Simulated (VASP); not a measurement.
# CsMgF3 (Pm-3m) in VASP: a series of runs

Runs on CsMgF3. Level: PBEsol+D4. Tasks: single point.

Program: VASP 6.6.1. These are calculated values, not measurements. Logs are shortened: lines on timing, memory, paths and dates and some standing lists are left out, and cuts for length are marked.

### 1 The cell of the first run

Symmetry: Pm-3m, No. 221, cubic system. Conventional cell: a = 4.308 Å, b = 4.308 Å, c = 4.308 Å, α = 90.00°, β = 90.00°, γ = 90.00°. Within 4.0 Å of Cs (site symmetry m-3m) lie 12 F at 3.05 Å and 8 Mg at 3.73 Å. Mg (site symmetry m-3m) has 6 F at 2.15 Å within 2.9 Å. Within 2.9 Å of F (site symmetry 4/mmm) lie 2 Mg at 2.15 Å.

### 2 Single point, PBEsol+D4

INCAR

```
  ALGO = Normal
  EDIFF = 1E-6
  ENCUT = 600
  GGA = PS
  GGA_COMPAT = F
  ISIF = 2
  ISMEAR = 0
  IVDW = 13
  LASPH = T
  LCHARG = F
  LREAL = F
  LWAVE = F
  NBANDS = 24
  NELM = 120
  PREC = Accurate
  SIGMA = 0.01
```

KPOINTS

```
k-points
0
Gamma
  4 4 4
```

POSCAR

```
CsMgF3
1.0
    4.3082678645      0.0000000000      0.0000000000
    0.0000000000      4.3082678645      0.0000000000
    0.0000000000      0.0000000000      4.3082678645
Cs Mg F
1 1 3
Direct
    0.0000000000      0.0000000000      0.0000000000
    0.5000000000      0.5000000000      0.5000000000
    0.0000000000      0.5000000000      0.5000000000
    0.5000000000      0.0000000000      0.5000000000
    0.5000000000      0.5000000000      0.0000000000
```

Potentials or basis: VASP PAW PBE potentials, release 64 (Cs_sv, Mg, F).

Run with:

```sh
> cat potpaw_PBE.64/Cs_sv/POTCAR potpaw_PBE.64/Mg/POTCAR potpaw_PBE.64/F/POTCAR > POTCAR
> mpirun -np 1 vasp_std > vasp.out
```

OUTCAR:

```text
EDIFF = 1E-6
   ENCUT = 600
   GGA = PS
   ISIF = 2
   ISMEAR = 0
   IVDW = 13
   LASPH = T
   LREAL = F
   NELM = 120
   PREC = Accurate

 ion  position               nearest neighbor table
   1  0.000  0.000  0.000-
   2  0.500  0.500  0.500-   3 2.15   4 2.15   5 2.15   5 2.15   4 2.15   3 2.15
   3  0.000  0.500  0.500-   2 2.15   2 2.15
   4  0.500  0.000  0.500-   2 2.15   2 2.15
   5  0.500  0.500  0.000-   2 2.15   2 2.15

  LATTYP: Found a simple cubic cell.
 ALAT       =     4.3082678645

  Lattice vectors:

 A1 = (   4.3082678645,   0.0000000000,   0.0000000000)
 A2 = (   0.0000000000,   4.3082678645,   0.0000000000)
 A3 = (   0.0000000000,   0.0000000000,   4.3082678645)

Analysis of symmetry for initial positions (statically):
=====================================================================
 Subroutine PRICEL returns:
 Original cell was already a primitive cell.

 Routine SETGRP: Setting up the symmetry group for a
 simple cubic supercell.

 Subroutine GETGRP returns: Found 48 space group operations
 (whereof 48 operations were pure point group operations)
 out of a pool of 48 trial point group operations.

The static configuration has the point symmetry O_h .

Analysis of symmetry for dynamics (positions and initial velocities):
=====================================================================
 Subroutine PRICEL returns:
 Original cell was already a primitive cell.

 Routine SETGRP: Setting up the symmetry group for a
 simple cubic supercell.

 Subroutine GETGRP returns: Found 48 space group operations
 (whereof 48 operations were pure point group operations)
 out of a pool of 48 trial point group operations.

The dynamic configuration has the point symmetry O_h .

 Subroutine INISYM returns: Found 48 space group operations
 (whereof 48 operations are pure point group operations),
 and found     1 'primitive' translations

----------------------------------------------------------------------------------------

                                     Primitive cell

  volume of cell :      79.9665

  direct lattice vectors                    reciprocal lattice vectors
     4.308267865  0.000000000  0.000000000     0.232111844  0.000000000  0.000000000
     0.000000000  4.308267865  0.000000000     0.000000000  0.232111844  0.000000000
     0.000000000  0.000000000  4.308267865     0.000000000  0.000000000  0.232111844

  length of vectors
     4.308267865  4.308267865  4.308267865     0.232111844  0.232111844  0.232111844

  position of ions in fractional coordinates (direct lattice)
     0.000000000  0.000000000  0.000000000
     0.500000000  0.500000000  0.500000000
     0.000000000  0.500000000  0.500000000
     0.500000000  0.000000000  0.500000000
     0.500000000  0.500000000  0.000000000

  ion indices of the primitive-cell ions
   primitive index   ion index
                 1           1
                 2           2
                 3           3
                 4           4
                 5           5

----------------------------------------------------------------------------------------

 KPOINTS: k-points

Automatic generation of k-mesh.
 Grid dimensions read from file:
 generate k-points for:    4    4    4

 Generating k-lattice:

  Cartesian coordinates                     Fractional coordinates (reciprocal lattice)
     0.058027961  0.000000000  0.000000000     0.250000000  0.000000000  0.000000000
     0.000000000  0.058027961  0.000000000     0.000000000  0.250000000  0.000000000
     0.000000000  0.000000000  0.058027961     0.000000000  0.000000000  0.250000000

  Length of vectors
     0.058027961  0.058027961  0.058027961

  Shift w.r.t. Gamma in fractional coordinates (k-lattice)
     0.000000000  0.000000000  0.000000000

 Subroutine IBZKPT returns following result:
 ===========================================

 Found     10 irreducible k-points:

 Following reciprocal coordinates:
            Coordinates               Weight
  0.000000  0.000000  0.000000      1.000000
  0.250000  0.000000  0.000000      6.000000
  0.500000  0.000000  0.000000      3.000000
  0.250000  0.250000  0.000000     12.000000
  0.500000  0.250000  0.000000     12.000000
  0.500000  0.500000  0.000000      3.000000
  0.250000  0.250000  0.250000      8.000000
  0.500000  0.250000  0.250000     12.000000
  0.500000  0.500000  0.250000      6.000000
  0.500000  0.500000  0.500000      1.000000
   k-points           NKPTS =     10   k-points in BZ     NKDIM =     10   number of bands    NBANDS=     24
   number of dos      NEDOS =    301   number of ions     NIONS =      5
   total plane-waves  NPLWV =  46656
   dimension x,y,z NGX =    36 NGY =   36 NGZ =   36
   dimension x,y,z NGXF=    72 NGYF=   72 NGZF=   72
   ions per type =               1   1   3
   NGX,Y,Z   is equivalent  to a cutoff of  13.89, 13.89, 13.89 a.u.
   NGXF,Y,Z  is equivalent  to a cutoff of  27.78, 27.78, 27.78 a.u.
 SYSTEM =  unknown system
   PREC   = accura    normal or accurate (medium, high low for compatibility)
   ISTART =      0    job   : 0-new  1-cont  2-samecut
   ICHARG =      2    charge: 1-file 2-atom 10-const
   ISPIN  =      1    spin polarized calculation?
   LNONCOLLINEAR =      F non collinear calculations
   LSORBIT =      F    spin-orbit coupling
   LASPH  =      T    aspherical Exc in radial PAW
   ENCUT  =  600.0 eV  44.10 Ry    6.64 a.u.   8.60  8.60  8.60*2*pi/ulx,y,z
   NELM   =    120;   NELMIN=  2; NELMDL= -5     # of ELM steps
   EDIFF  = 0.1E-05   stopping-criterion for ELM
   LREAL  =      F    real-space projection
   EDIFFG = 0.1E-04   stopping-criterion for IOM
   NSW    =      0    number of steps for IOM
   IBRION =     -1    ionic relax: 0-MD 1-quasi-New 2-CG
   NFREE  =      0    steps in history (QN), initial steepest desc. (CG)
   ISIF   =      2    stress and relaxation
   ISYM   =      2    0-nonsym 1-usesym 2-fastsym
   POTIM  = 0.5000    time-step for ionic-motion
   TEBEG  =    0.0;   TEEND  =   0.0 temperature during run
   PSTRESS=    0.0 pullay stress
   NELECT =      32.0000    total number of electrons
   NUPDOWN=      -1.0000    fix difference up-down
   EMIN   =  10.00;   EMAX   =-10.00  energy-range for DOS
   EFERMI =   0.00;   METHOD = LEGACY
   ISMEAR =     0;   SIGMA  =   0.01  broadening in eV -4-tet -1-fermi 0-gaus
   EFERMI_NEDOS =   21; number of points for ismear=-14 and -15
   IALGO  =     38    algorithm
   IMIX   =      4    mixing-type and parameters
     AMIX     =   0.40;   BMIX     =  1.00
     AMIX_MAG =   1.60;   BMIX_MAG =  1.00
  volume/ion in A,a.u.               =      15.99       107.93
  Fermi-wavevector in a.u.,A,eV,Ry     =   1.206393  2.279752 19.801701  1.455384
  Thomas-Fermi vector in A             =   2.342061
   LORBIT       =      0    0 simple, 1 ext, 2 COOP (PROOUT), +10 PAW based schemes
   GGA     = PS    functional components
   LHFCALC =     F    Hartree Fock is set to
   AEXX    =    0.0000 exact exchange contribution
   IVDW    =    13    specifies the selected vdW correction
   LEPSILON=     F    determine dielectric tensor
   LRPA    =     F    only Hartree local field effects (RPA)
 non-spin polarized calculation
 Gauss-broadening in eV      SIGMA  =   0.01
  energy-cutoff  :      600.00
  volume of cell :       79.97
 maximum number of plane-waves:      2721
 NGX is ok and might be reduce to    36
   NGX = 17   NGY = 17   NGZ = 17

 number of electron      31.9999985 magnetization

 Free energy of the ion-electron system (eV)
  ---------------------------------------------------
  ext. energy  EPLUGINS =         0.00000000
  ---------------------------------------------------
  free energy    TOTEN  =       -24.49386120 eV

  energy without entropy =      -24.49386120  energy(sigma->0) =      -24.49386120

 E-fermi :  -1.4113     XC(G=0):  -9.6942

 val. band max:       -1.4936163953   @ k =   0.0000   0.0000   0.0000
 cond. band min:       4.7632136625   @ k =   0.0000   0.0000   0.0000
 fundamental gap:      6.2568300578
 Fermi energy:        -1.4113430200

 k-point     1 :       0.0000    0.0000    0.0000
  band No.  band energies     occupation
      1     -21.1849      2.00000
      2     -20.6470      2.00000
      3     -20.6470      2.00000
      4     -18.2154      2.00000
      5      -5.6112      2.00000
      6      -5.6112      2.00000
[... 16 lines left out ...]
     23      11.0212      0.00000
     24      13.2600      0.00000

 k-point     2 :       0.2500    0.0000    0.0000
  band No.  band energies     occupation
      1     -21.0953      2.00000
      2     -20.7014      2.00000
      3     -20.6446      2.00000
      4     -18.2543      2.00000
      5      -5.5455      2.00000
      6      -5.4371      2.00000
[... 16 lines left out ...]
     23      10.7768      0.00000
     24      13.6942      0.00000

 k-point     3 :       0.5000    0.0000    0.0000
  band No.  band energies     occupation
      1     -20.9429      2.00000
      2     -20.8185      2.00000
      3     -20.6423      2.00000
      4     -18.2934      2.00000
      5      -5.4683      2.00000
      6      -5.2164      2.00000
[... 16 lines left out ...]
     23      12.3699      0.00000
     24      12.9356      0.00000
[... 136 lines left out ...]
 k-point     9 :       0.5000    0.5000    0.2500
  band No.  band energies     occupation
      1     -20.7750      2.00000
      2     -20.7682      2.00000
      3     -20.7682      2.00000
      4     -18.2933      2.00000
      5      -6.0042      2.00000
      6      -6.0042      2.00000
[... 16 lines left out ...]
     23      12.4552      0.00000
     24      12.5147      0.00000

 k-point    10 :       0.5000    0.5000    0.5000
  band No.  band energies     occupation
      1     -20.7633      2.00000
      2     -20.7633      2.00000
      3     -20.7633      2.00000
      4     -18.2654      2.00000
      5      -6.1873      2.00000
      6      -6.1873      2.00000
[... 16 lines left out ...]
     23      13.4828      0.00000
     24      13.4828      0.00000

------------------------ aborting loop because EDIFF is reached ----------------------------------------

  DFT-D4 for vdW energy calculation

  Edisp (eV):   -0.27321

  FORCE on cell =-STRESS in cart. coord.  units (eV):
  Direction    XX          YY          ZZ          XY          YZ          ZX
  --------------------------------------------------------------------------------------
  -------------------------------------------------------------------------------------
  Total      -3.01448    -3.01448    -3.01448     0.00000     0.00000    -0.00000
  in kB     -60.39695   -60.39695   -60.39695     0.00000     0.00000    -0.00000
  external pressure =      -60.40 kB  Pullay stress =        0.00 kB

 VOLUME and BASIS-vectors are now :
 -----------------------------------------------------------------------------
  energy-cutoff  :      600.00
  volume of cell :       79.97
      direct lattice vectors                 reciprocal lattice vectors
     4.308267865  0.000000000  0.000000000     0.232111844  0.000000000  0.000000000
     0.000000000  4.308267865  0.000000000     0.000000000  0.232111844  0.000000000
     0.000000000  0.000000000  4.308267865     0.000000000  0.000000000  0.232111844

 POSITION                                       TOTAL-FORCE (eV/Angst)
 -----------------------------------------------------------------------------------
      0.00000      0.00000      0.00000         0.000000      0.000000      0.000000
      2.15413      2.15413      2.15413         0.000000      0.000000      0.000000
      0.00000      2.15413      2.15413         0.000000      0.000000      0.000000
      2.15413      0.00000      2.15413         0.000000      0.000000      0.000000
      2.15413      2.15413      0.00000         0.000000      0.000000      0.000000
 -----------------------------------------------------------------------------------
    total drift:                                0.000000      0.000000      0.000000

  FREE ENERGIE OF THE ION-ELECTRON SYSTEM (eV)
  ---------------------------------------------------
  free  energy   TOTEN  =       -24.7670729614 eV

  energy  without entropy=      -24.7670729614  energy(sigma->0) =      -24.76707296
```

Wall time 40 s (1 thread of AMD EPYC 7R13, shared host); peak memory 0.18 GiB.

Results:

| Property | Result |
| --- | --- |
| Free energy | -24.7671 eV |
| Pressure | -6.0 GPa |
| Band gap on the k mesh | 6.26 eV |
| Dispersion energy per atom | -0.055 eV |

Caveat: the cell stands under tension; the PAW data sets were made with another functional, which shifts forces and pressure a little; spin-orbit coupling is left out, which moves the levels of the heavy elements.

(Part 1 of 2 ends here.)
